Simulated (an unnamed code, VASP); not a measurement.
# Sc in two plane-wave programs, part 2 of 2

One calculation is typed for both programs; each brings its own data sets. How far apart do they land? The cell is taken from a series of runs on this material, whose earlier steps may have relaxed, scaled, displaced or heated it; both programs get it as it stands.

VASP 6.6.1 and the unnamed code.

So far: Starting point; VASP: zone-centre phonons, LDA.

## (3) the unnamed code: zone-centre phonons, LDA

Level of this step: the unnamed code beside VASP: Kohn-Sham DFT, plane waves, LDA (unnamed code).

The unnamed code runs on its PAW soft_1 files.

The same cell, functional (in two slightly different forms), mesh and smearing now go to the unnamed code, which takes its cutoff from its data sets.

The input, input.yaml:

```yaml
crystal:
  lattice:
    - [3.2165739286, 0.0, 0.0]
    - [-1.6082869643, 2.7856347353, 0.0]
    - [0.0, 0.0, 5.0818903141]
  atoms:
    - { symbol: Sc, position: [0.3333332631, 0.6666667369, 0.25] }
    - { symbol: Sc, position: [0.6666667369, 0.3333332631, 0.75] }
kpoints:
  mp_grid: { grid: [15, 15, 8] }
hamiltonian:
  xc: lda
  pseudopotentials: { kind: paw, paw: { folder: soft_1 }, xc_functional: pbe }
scf:
  occupations: { method: methfessel_paxton, width: 0.2 }
output:
  eigenvalues: true
phonons:
  method: dfpt
```

On the command line:

```console
$ dft run input.yaml --threads 4 --pin off --max-ram 10240MiB --backend cpu --events-out ev --progress --plain --runs-dir out
```

Numbers of over 12 decimals in the logs are rounded to 6 here.

Log:

```text
zone centre: on kpoints.mp_grid the ground state, and the responses unless they are solved on pairs of k-points, stand on 320 of the mesh's 1800 k-points, reduced under 4 symmetry operations, with k and −k counted as one. Each operation leaves every solved displacement unchanged or reverses it
Engine: dft, x86_64-unknown-linux-gnu
Pseudopotentials: kind: paw
Pseudopotential: Sc, paw, valence charge 11, recommended cutoff 420 eV (normal), soft_1/Sc.paw
Functional definition: SPW92
  exchange = slater_x
  correlation = pw_c
Crystal: 2 atoms, lattice volume = 45.535 Å³
Basis set: ecut = 420 eV, 881 PW (Γ), exchange–correlation on 48×48×72 points (8 copies of the dense FFT grid, shifted against one another)
Bands: 15, of which v1, the nominal top of the filled ones, is band 11 counted from 1 (10 counted from 0)
Symmetry: 24 space group operations
k-points: 320 of 1800 (irreducible under 4 space group operations, time reversal used)
Non-local potential: Sc, projectors of the file, l = 0: 3, l = 1: 2, l = 2: 3, l = 3: 1
PAW form: soft (Blöchl's): semilocal exchange-correlation on the pseudo side does not see the compensation charge
PAW frozen core: Sc, regenerated for the run's functional, and the local potential with it (the file was generated under x = pbe(κ = 0.804, μ = 0.219515), c = pbe(β = 0.066725))
PAW one-centre angular grid: Sc, 590 points (default); XC on 64 Gauss nodes
Initial density: superposition of atomic densities (chi_scale 0.1, normalization cell)
Initial wavefunctions: pseudopotential atomic-orbital guess
Functional: x = slater, c = lda
SCF iter   1: F=—  HF=-4178.144874 eV  |F-HF|=—  |Δ(HF+E_count)|=         —  Δρ=2.41e-2  dr2=3.22e-1  ethr=3.10e-3  ⟨swp⟩=3.1  Hψ=17588  notcnv=0
preconditioner: auto → none  [metal: Δε(μ)=0.004 eV  Ē_g=2.719 eV  σ=0.200 eV  W_gap=0.02  n_scr=8 (ndim 8)  ℏωp=13.5 eV  f_vac=0.000  D(μ)=3.93/eV (n_scr^D=42)  sad-step TF]
SCF iter   2: F=—  HF=-4178.061361 eV  |F-HF|=—  |Δ(HF+E_count)|=   8.35e-2  S|Δr|=    0.00e0  Δρ=1.34e-2  dr2=1.09e-1  ethr=1.46e-3  ⟨swp⟩=2.0  Hψ=8377  notcnv=0
SCF iter   3: F=—  HF=-4178.022653 eV  |F-HF|=—  |Δ(HF+E_count)|=   3.87e-2  S|Δr|=    0.00e0  Δρ=9.00e-4  dr2=2.38e-4  ethr=4.95e-4  ⟨swp⟩=3.0  Hψ=9177  notcnv=0
SCF iter   4: F=—  HF=-4178.022892 eV  |F-HF|=—  |Δ(HF+E_count)|=   2.39e-4  S|Δr|=    0.00e0  Δρ=7.23e-5  dr2=1.74e-6  ethr=1.08e-6  ⟨swp⟩=2.2  Hψ=6801  notcnv=0
SCF iter   5: F=—  HF=-4178.022893 eV  |F-HF|=—  |Δ(HF+E_count)|=   1.07e-6  S|Δr|=    0.00e0  Δρ=1.45e-5  dr2=7.98e-8  ethr=7.91e-9  ⟨swp⟩=2.0  Hψ=5823  notcnv=0
SCF iter   6: F=—  HF=-4178.022893 eV  |F-HF|=—  |Δ(HF+E_count)|=   2.98e-8  S|Δr|=    0.00e0  Δρ=1.70e-6  dr2=7.61e-10  ethr=3.63e-10  ⟨swp⟩=2.7  Hψ=8566  notcnv=0
SCF iter   7: F=—  HF=-4178.022893 eV  |F-HF|=—  |Δ(HF+E_count)|=  8.91e-11  S|Δr|=    0.00e0  Δρ=4.83e-7  dr2=9.58e-11  ethr=3.46e-12  ⟨swp⟩=2.0  Hψ=8385  notcnv=0
SCF iter   8: F=-4178.022893 eV  HF=-4178.022893 eV  |F-HF|=4.55e-12  |Δ(HF+E_count)|=  2.82e-11  S|Δr|=    0.00e0  Δρ=1.25e-7  dr2=5.94e-12  ethr=1.00e-12  ⟨swp⟩=3.0  Hψ=18574  notcnv=0
the search or the solves at the SCF's close seem to have found levels that the self-consistency loop had missed (the run counts 3). By its estimate they hold under 1e-12 electrons; where the run keeps them, the occupations were computed again with them
SCF 1 converged in 8 iterations: F = -4178.022893 eV  dr2 = 5.94e-12
  greatest PAW one-centre occupation: 0.998 electrons in one spin orbital (limit 2), on the Sc atom at site 1 (counted from 0), in its partial waves of l = 0
DFPT response loops at Γ: preconditioner auto → Kerker (q_TF=auto, 2.417 Å⁻¹) (partly filled bands, converged f_vac=0.000); β = 1.00, the filter's whole step (`scf.mixing.beta` (0.50) is not read by the response loops under this deck's `scf.mixing.preconditioner`; to damp them name `kerker` or `kerker_dos`, under which they read `scf.mixing.beta`, and type it under 1.00, their step now; both keys bind the ground state too); Broyden in place of MSR1
SCF converged after 8 iterations
Stability not checked: this state was not tested for a lower state beside it, because cold or Methfessel-Paxton smearing, or corrected tetrahedra, fill the levels in a way that the test cannot read (fill_not_monotonic; see scf.lower_state_search)
Free energy (F): -4178.022893 eV
Harris-Foulkes:  -4178.022893 eV  (|F-HF|=4.55e-12)
Internal energy: -4178.019422 eV  (E = F + TS)
E sigma→0 (E₀):  -4178.022025 eV
Entropy (-TS):   -0.003471 eV (-1.736 meV/atom)
Fermi energy:    9.769520 eV
--- Per-component energies (eV) ---
  E_band       = -318.455773
  E_kinetic    = 415.257383
  E_local      = -1635.770301  (includes V_loc(G=0)·N_el)
  E_nonlocal   = 293.492887
  E_hartree    = 583.048346
  E_xc         = -169.421548
  E_vxc        = -209.528159  (∫ρ·V_xc dr)
  E_paw        = -1890.019191  (= ΣΔE_a)
  E_vpaw       = -348.004454  (= ΣTr[D̂ρ^β])
  E_aug_tail   = 0.000060  (compensation charges beyond the density's cutoff)
  E_ewald      = -1775.216905
  E_core_change = 0.609846  (= ΣΔE_core)
  E_smearing   = -0.003471  (= −TS)
  E_closure    = -0.000000  (closes the sum)
  Σ components = -4178.022893   (vs F -4178.022893, Δ=0.00e0)
--- Band table (eV; the first three rows and the last of 320) ---
  k-point 0: bands = [... 7 lower, -17.5588, 4.5529, 7.9937, 10.5514, 11.4133, 11.4133, 11.6051, 11.8894]
  k-point 1: bands = [... 7 lower, -17.5814, 4.6648, 7.8714, 10.4715, 11.3606, 11.3606, 11.5299, 11.8221]
  k-point 2: bands = [... 7 lower, -17.5992, 4.9915, 7.4807, 10.3852, 11.2850, 11.2850, 11.3205, 11.6602]
  k-point 319: bands = [... 7 lower, -17.6661, 8.3760, 8.3760, 9.9275, 9.9275, 10.5453, 10.5453, 12.1193]
--- Phonons (Γ-DFPT): 2 representative perturbations + reference, on 320 of 1800 k-points (Σ response iterations 6) ---
  k mesh reduced under 4 symmetry operations, with k and −k counted as one. Each operation leaves every solved displacement unchanged or reverses it
  ASR residual: 8.252e-5 → 0.000e0 eV/Å²; symmetrization residual: 3.941e-13 eV/Å²
  ASR residual per site (eV/Å²): 8.25e-5 8.25e-5
  Γ frequencies (cm⁻¹): 0.00 0.00 0.00 130.88 130.88 222.23
  non-analytic LO–TO correction: not included (Born effective charges unavailable; polar crystals: no LO–TO splitting at Γ)
```

Run time: 38 s. Hardware: 4 threads of Intel Xeon at 2.50GHz (Skylake/Cascade Lake), shared host; peak memory 0.97 GiB.

## (4) Differences

Known differences besides the potentials themselves: the cutoff is 420 eV in the unnamed code and 500 eV in VASP; VASP's log shows a relativistic correction to its local exchange, the unnamed code's none. Total energies have different zeros and are not compared.

The two programs side by side:

| quantity | unnamed code | VASP | difference |
| --- | --- | --- | --- |
| optical mode 1 to 2 (cm⁻¹) | 130.9 | 131.3 | -0.30 % |
| optical mode 3 (cm⁻¹) | 222.2 | 223.4 | -0.51 % |

Modes are paired by rising frequency, not by their patterns, so a pair may set unlike modes beside each other; they are those without the splitting of longitudinal modes.

## (5) Outcome

```json
{"r.m.s. difference of the optical zone-centre modes, each program's sorted by frequency (zone-centre phonons, LDA)": "0.73 cm⁻¹", "difference in optical mode 3 (zone-centre phonons, LDA)": "-0.5 %"}
```

What this shows: The r.m.s. difference of the optical zone-centre modes, each program's sorted by frequency is 0.73 cm⁻¹ (zone-centre phonons, LDA). Among the rows given in per cent, the largest difference of the zone-centre phonons, LDA pair is in optical mode 3, -0.5 %. Such differences can come from data sets, numerical settings and the points named under the comparisons, not from the functional's error against experiment.

[Lines on the potential files, build, host, timing and source positions are cut from VASP's logs without a mark.]

[Logs are printed without paths, hosts, clocks, repeated set-up lines and the standing remarks that a program may print on its own settings, such as how far it seeks lower states.]

[Hosts, paths, dates, database ids (printed as entryN), source tags and the programs' standing remarks are cut or masked in the printed files.]

[VASP runs that did not converge can be left out without a line of their own.]
